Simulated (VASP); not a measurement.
# BeAu2 in VASP: reference runs

Reference runs on BeAu2: the cell as given.

Program: VASP 6.6.1. These are calculated values, not measurements. Logs are shortened: lines on timing, memory, paths and dates and some standing lists are left out, and cuts for length are marked.

## Step 1: The cell of the first run

The cell holds a slab with vacuum, 9 atoms: a = 2.919 Å, b = 2.919 Å, c = 27.963 Å, α = 90.00°, β = 90.00°, γ = 90.00°.

## Step 2: Single point, PBE (the (0 0 1) slab of BeAu2, cut from the database cell, not relaxed)

Input file INCAR:

```
SYSTEM = BeAu2
PREC     = Accurate       ! precision mode
ENCUT    = 520            ! plane-wave cutoff, eV
EDIFF    = 1E-7           ! SCF threshold, eV
ISMEAR   = -1             ! smearing method
SIGMA    = 0.05           ! smearing width, eV
LREAL    = .False.        ! projectors in reciprocal space
LASPH    = .True.         ! aspherical terms in the spheres
NELM     = 80             ! most SCF steps
ALGO     = Normal         ! electronic algorithm
ISIF     = 2              ! what is computed and relaxed
LWAVE    = .False.        ! write WAVECAR
LCHARG   = .False.        ! write CHGCAR
LDIPOL   = .True.       
IDIPOL   = 3            
DIPOL    = 0.5 0.5 0.500
GGA      = PE             ! functional
NBANDS   = 46             ! bands
```

Input file KPOINTS:

```
regular mesh
0
Gamma
  9 9 1
  0 0 0
```

Input file POSCAR:

```
BeAu2
1.0
    2.9187039346      0.0000000000      0.0000000000
    0.0000000000      2.9187039346      0.0000000000
    0.0000000000      0.0000000000     27.9630686327
Au Be
6 3
Direct
    0.0000000000      0.0000000000      0.2682109070
    0.0000000000      0.0000000000      0.3706166281
    0.5000000000      0.5000000000      0.4487971395
    0.5000000000      0.5000000000      0.5512028605
    0.0000000000      0.0000000000      0.6293833719
    0.0000000000      0.0000000000      0.7317890930
    0.5000000000      0.5000000000      0.3194137675
    0.0000000000      0.0000000000      0.5000000000
    0.5000000000      0.5000000000      0.6805862325
```

Potentials or basis: VASP PAW PBE potentials, release 64 (Au, Be).

On the command line:

```console
> cat potpaw_PBE.64/Au/POTCAR potpaw_PBE.64/Be/POTCAR > POTCAR
> mpirun -np 1 vasp_std > vasp.out
```

OUTCAR:

```text
SYSTEM = BeAu2
   PREC = Accurate
   ENCUT = 520
   EDIFF = 1E-7
   ISMEAR = -1
   LREAL = .False.
   LASPH = .True.
   NELM = 80
   ISIF = 2
   GGA = PE

 ion  position               nearest neighbor table
   1  0.000  0.000  0.268-   7 2.51   7 2.51   7 2.51   7 2.51   2 2.86
   2  0.000  0.000  0.371-   7 2.51   7 2.51   7 2.51   7 2.51   1 2.86   3 3.01   3 3.01   3 3.01
                             3 3.01
   3  0.500  0.500  0.449-   8 2.51   8 2.51   8 2.51   8 2.51   4 2.86   2 3.01   2 3.01   2 3.01
                             2 3.01
   4  0.500  0.500  0.551-   8 2.51   8 2.51   8 2.51   8 2.51   3 2.86   5 3.01   5 3.01   5 3.01
                             5 3.01
   5  0.000  0.000  0.629-   9 2.51   9 2.51   9 2.51   9 2.51   6 2.86   4 3.01   4 3.01   4 3.01
                             4 3.01
   6  0.000  0.000  0.732-   9 2.51   9 2.51   9 2.51   9 2.51   5 2.86
   7  0.500  0.500  0.319-   1 2.51   1 2.51   1 2.51   1 2.51   2 2.51   2 2.51   2 2.51   2 2.51

   8  0.000  0.000  0.500-   3 2.51   4 2.51   3 2.51   4 2.51   3 2.51   4 2.51   3 2.51   4 2.51

   9  0.500  0.500  0.681-   6 2.51   6 2.51   6 2.51   6 2.51   5 2.51   5 2.51   5 2.51   5 2.51

  LATTYP: Found a simple tetragonal cell.
 ALAT       =     2.9187039346
 C/A-ratio  =     9.5806458138

  Lattice vectors:

 A1 = (   2.9187039346,   0.0000000000,   0.0000000000)
 A2 = (   0.0000000000,   2.9187039346,   0.0000000000)
 A3 = (   0.0000000000,   0.0000000000,  27.9630686327)

Analysis of symmetry for initial positions (statically):
=====================================================================
 Subroutine PRICEL returns:
 Original cell was already a primitive cell.

 Routine SETGRP: Setting up the symmetry group for a
 simple tetragonal supercell.

 Subroutine GETGRP returns: Found 16 space group operations
 (whereof 16 operations were pure point group operations)
 out of a pool of 16 trial point group operations.

The static configuration has the point symmetry D_4h.

Analysis of symmetry for dynamics (positions and initial velocities):
=====================================================================
 Subroutine PRICEL returns:
 Original cell was already a primitive cell.

 Routine SETGRP: Setting up the symmetry group for a
 simple tetragonal supercell.

 Subroutine GETGRP returns: Found 16 space group operations
 (whereof 16 operations were pure point group operations)
 out of a pool of 16 trial point group operations.

The dynamic configuration has the point symmetry D_4h.

 Subroutine INISYM returns: Found 16 space group operations
 (whereof 16 operations are pure point group operations),
 and found     1 'primitive' translations

----------------------------------------------------------------------------------------

                                     Primitive cell

  volume of cell :     238.2127

  direct lattice vectors                    reciprocal lattice vectors
     2.918703935  0.000000000  0.000000000     0.342617827  0.000000000  0.000000000
     0.000000000  2.918703935  0.000000000     0.000000000  0.342617827  0.000000000
     0.000000000  0.000000000 27.963068633     0.000000000  0.000000000  0.035761454

  length of vectors
     2.918703935  2.918703935 27.963068633     0.342617827  0.342617827  0.035761454

  position of ions in fractional coordinates (direct lattice)
     0.000000000  0.000000000  0.268210907
     0.000000000  0.000000000  0.370616628
     0.500000000  0.500000000  0.448797140
     0.500000000  0.500000000  0.551202860
     0.000000000  0.000000000  0.629383372
     0.000000000  0.000000000  0.731789093
     0.500000000  0.500000000  0.319413768
     0.000000000  0.000000000  0.500000000
     0.500000000  0.500000000  0.680586232

  ion indices of the primitive-cell ions
   primitive index   ion index
                 1           1
                 2           2
                 3           3
                 4           4
                 5           5
                 6           6
                 7           7
                 8           8
                 9           9

----------------------------------------------------------------------------------------

 KPOINTS: regular mesh

Automatic generation of k-mesh.
 Grid dimensions read from file:
 generate k-points for:    9    9    1

 Generating k-lattice:

  Cartesian coordinates                     Fractional coordinates (reciprocal lattice)
     0.038068647  0.000000000  0.000000000     0.111111111  0.000000000  0.000000000
     0.000000000  0.038068647  0.000000000     0.000000000  0.111111111  0.000000000
     0.000000000  0.000000000  0.035761454     0.000000000  0.000000000  1.000000000

  Length of vectors
     0.038068647  0.038068647  0.035761454

  Shift w.r.t. Gamma in fractional coordinates (k-lattice)
     0.000000000  0.000000000  0.000000000

 Subroutine IBZKPT returns following result:
 ===========================================

 Found     15 irreducible k-points:

 Following reciprocal coordinates:
            Coordinates               Weight
  0.000000  0.000000  0.000000      1.000000
  0.111111  0.000000  0.000000      4.000000
  0.222222  0.000000  0.000000      4.000000
  0.333333  0.000000  0.000000      4.000000
  0.444444  0.000000  0.000000      4.000000
  0.111111  0.111111  0.000000      4.000000
  0.222222  0.111111  0.000000      8.000000
  0.333333  0.111111  0.000000      8.000000
  0.444444  0.111111  0.000000      8.000000
  0.222222  0.222222  0.000000      4.000000
  0.333333  0.222222  0.000000      8.000000
  0.444444  0.222222  0.000000      8.000000
  0.333333  0.333333  0.000000      4.000000
  0.444444  0.333333  0.000000      8.000000
  0.444444  0.444444  0.000000      4.000000
   k-points           NKPTS =     15   k-points in BZ     NKDIM =     15   number of bands    NBANDS=     46
   number of dos      NEDOS =    301   number of ions     NIONS =      9
   total plane-waves  NPLWV = 120960
   dimension x,y,z NGX =    24 NGY =   24 NGZ =  210
   dimension x,y,z NGXF=    48 NGYF=   48 NGZF=  420
   ions per type =               6   3
   NGX,Y,Z   is equivalent  to a cutoff of  13.67, 13.67, 12.48 a.u.
   NGXF,Y,Z  is equivalent  to a cutoff of  27.34, 27.34, 24.97 a.u.
 SYSTEM =  BeAu2
   PREC   = accura    normal or accurate (medium, high low for compatibility)
   ISTART =      0    job   : 0-new  1-cont  2-samecut
   ICHARG =      2    charge: 1-file 2-atom 10-const
   ISPIN  =      1    spin polarized calculation?
   LNONCOLLINEAR =      F non collinear calculations
   LSORBIT =      F    spin-orbit coupling
   LASPH  =      T    aspherical Exc in radial PAW
   ENCUT  =  520.0 eV  38.22 Ry    6.18 a.u.   5.43  5.43 51.99*2*pi/ulx,y,z
   NELM   =     80;   NELMIN=  2; NELMDL= -5     # of ELM steps
   EDIFF  = 0.1E-06   stopping-criterion for ELM
   LREAL  =      F    real-space projection
   EDIFFG = 0.1E-05   stopping-criterion for IOM
   NSW    =      0    number of steps for IOM
   IBRION =     -1    ionic relax: 0-MD 1-quasi-New 2-CG
   NFREE  =      0    steps in history (QN), initial steepest desc. (CG)
   ISIF   =      2    stress and relaxation
   ISYM   =      2    0-nonsym 1-usesym 2-fastsym
   POTIM  = 0.5000    time-step for ionic-motion
   TEBEG  =    0.0;   TEEND  =   0.0 temperature during run
   PSTRESS=    0.0 pullay stress
   NELECT =      72.0000    total number of electrons
   NUPDOWN=      -1.0000    fix difference up-down
   EMIN   =  10.00;   EMAX   =-10.00  energy-range for DOS
   EFERMI =   0.00;   METHOD = LEGACY
   ISMEAR =    -1;   SIGMA  =   0.05  broadening in eV -4-tet -1-fermi 0-gaus
   EFERMI_NEDOS =   21; number of points for ismear=-14 and -15
   IALGO  =     38    algorithm
   IMIX   =      4    mixing-type and parameters
     AMIX     =   0.40;   BMIX     =  1.00
     AMIX_MAG =   1.60;   BMIX_MAG =  1.00
  volume/ion in A,a.u.               =      26.47       178.62
  Fermi-wavevector in a.u.,A,eV,Ry     =   1.098662  2.076170 16.423018  1.207058
  Thomas-Fermi vector in A             =   2.235043
   LORBIT       =      0    0 simple, 1 ext, 2 COOP (PROOUT), +10 PAW based schemes
   GGA     = PE    functional components
   LHFCALC =     F    Hartree Fock is set to
   AEXX    =    0.0000 exact exchange contribution
   IVDW    =     0    specifies the selected vdW correction
   LEPSILON=     F    determine dielectric tensor
   LRPA    =     F    only Hartree local field effects (RPA)
 non-spin polarized calculation
  energy-cutoff  :      520.00
  volume of cell :      238.21
 maximum number of plane-waves:      6495
 NGX is ok and might be reduce to    24
   NGX = 11   NGY = 11   NGZ =103

 dipolmoment           0.000000      0.000000      0.000000 electrons x Angstroem

 number of electron      71.9999990 magnetization

 dipolmoment           0.000000      0.000000     -0.000000 electrons x Angstroem

 Free energy of the ion-electron system (eV)
  ---------------------------------------------------
  ext. energy  EPLUGINS =         0.00000000
  ---------------------------------------------------
  free energy    TOTEN  =       -31.13992620 eV

  energy without entropy =      -31.10704967  energy(sigma->0) =      -31.12348793

 E-fermi :   2.6510     XC(G=0):  -7.2140

 val. band max:        2.6486298071   @ k =   0.4444   0.3333   0.0000
 cond. band min:       2.6882371784   @ k =   0.4444   0.2222   0.0000
 fundamental gap:      0.0396073713
 Fermi energy:         2.6510328281

 k-point     1 :       0.0000    0.0000    0.0000
  band No.  band energies     occupation
      1      -7.6731      2.00000
      2      -7.1480      2.00000
      3      -6.4935      2.00000
      4      -5.5002      2.00000
      5      -4.9384      2.00000
      6      -4.8349      2.00000
[... 38 lines left out ...]
     45       8.9002      0.00000
     46       8.9002      0.00000
[... 645 lines left out ...]
      6      -4.2720      2.00000
[... 38 lines left out ...]
     45       7.5022      0.00000
     46       7.6460      0.00000

------------------------ aborting loop because EDIFF is reached ----------------------------------------

 vacuum level on the upper side and lower side of the slab       (xc-potential included)        -0.006        -0.006

  FORCE on cell =-STRESS in cart. coord.  units (eV):
  Direction    XX          YY          ZZ          XY          YZ          ZX
  --------------------------------------------------------------------------------------
  -------------------------------------------------------------------------------------
  Total       -1.3730396     -1.3730396      3.1479555      0.0000000      0.0000000      0.0000000
  in kB       -9.2348259     -9.2348259     21.1726026      0.0000000      0.0000000      0.0000000
  external PRESSURE =       0.9009836 kB  Pullay stress =       0.0000000 kB

 VOLUME and BASIS-vectors are now :
 -----------------------------------------------------------------------------
  energy-cutoff  :      520.00
  volume of cell :      238.21
      direct lattice vectors                 reciprocal lattice vectors
     2.918703935  0.000000000  0.000000000     0.342617827  0.000000000  0.000000000
     0.000000000  2.918703935  0.000000000     0.000000000  0.342617827  0.000000000
     0.000000000  0.000000000 27.963068633     0.000000000  0.000000000  0.035761454

 POSITION                                       TOTAL-FORCE (eV/Angst)
 -----------------------------------------------------------------------------------
      0.00000      0.00000      7.50000         0.000000      0.000000     -0.193047
      0.00000      0.00000     10.36358         0.000000      0.000000      0.326910
      1.45935      1.45935     12.54975        -0.000000     -0.000000      0.033026
      1.45935      1.45935     15.41332         0.000000     -0.000000     -0.033026
      0.00000      0.00000     17.59949         0.000000      0.000000     -0.326910
      0.00000      0.00000     20.46307         0.000000      0.000000      0.193047
      1.45935      1.45935      8.93179         0.000000      0.000000     -0.315561
      0.00000      0.00000     13.98153         0.000000      0.000000     -0.000000
      1.45935      1.45935     19.03128         0.000000      0.000000      0.315561
 -----------------------------------------------------------------------------------
    total drift:                                0.000000     -0.000000     -0.000000

  FREE ENERGIE OF THE ION-ELECTRON SYSTEM (eV)
  ---------------------------------------------------
  free  energy   TOTEN  =       -31.1399261979 eV

  energy  without entropy=      -31.1070496705  energy(sigma->0) =      -31.12348793

 vacuum level on the upper side and lower side of the slab         7.670         7.670
```

Wall time 3.8 min (1 thread of Intel Xeon Platinum 8488C (Sapphire Rapids), shared host); peak memory 0.39 GiB.

Results:

```
Free energy            : -31.1399 eV
Largest force          : 0.327 eV/Å
Band gap on the k mesh : none (metal or under the smearing width)
```

Forces on the atoms (eV/Å):
```
Au   0.000  0.000 -0.193
Au   0.000  0.000  0.327
Au   0.000  0.000  0.033
Au   0.000  0.000 -0.033
Au   0.000  0.000 -0.327
Au   0.000  0.000  0.193
Be   0.000  0.000 -0.316
Be   0.000  0.000  0.000
Be   0.000  0.000  0.316
```

The run has no spin-orbit coupling, so splittings on Au are missing.
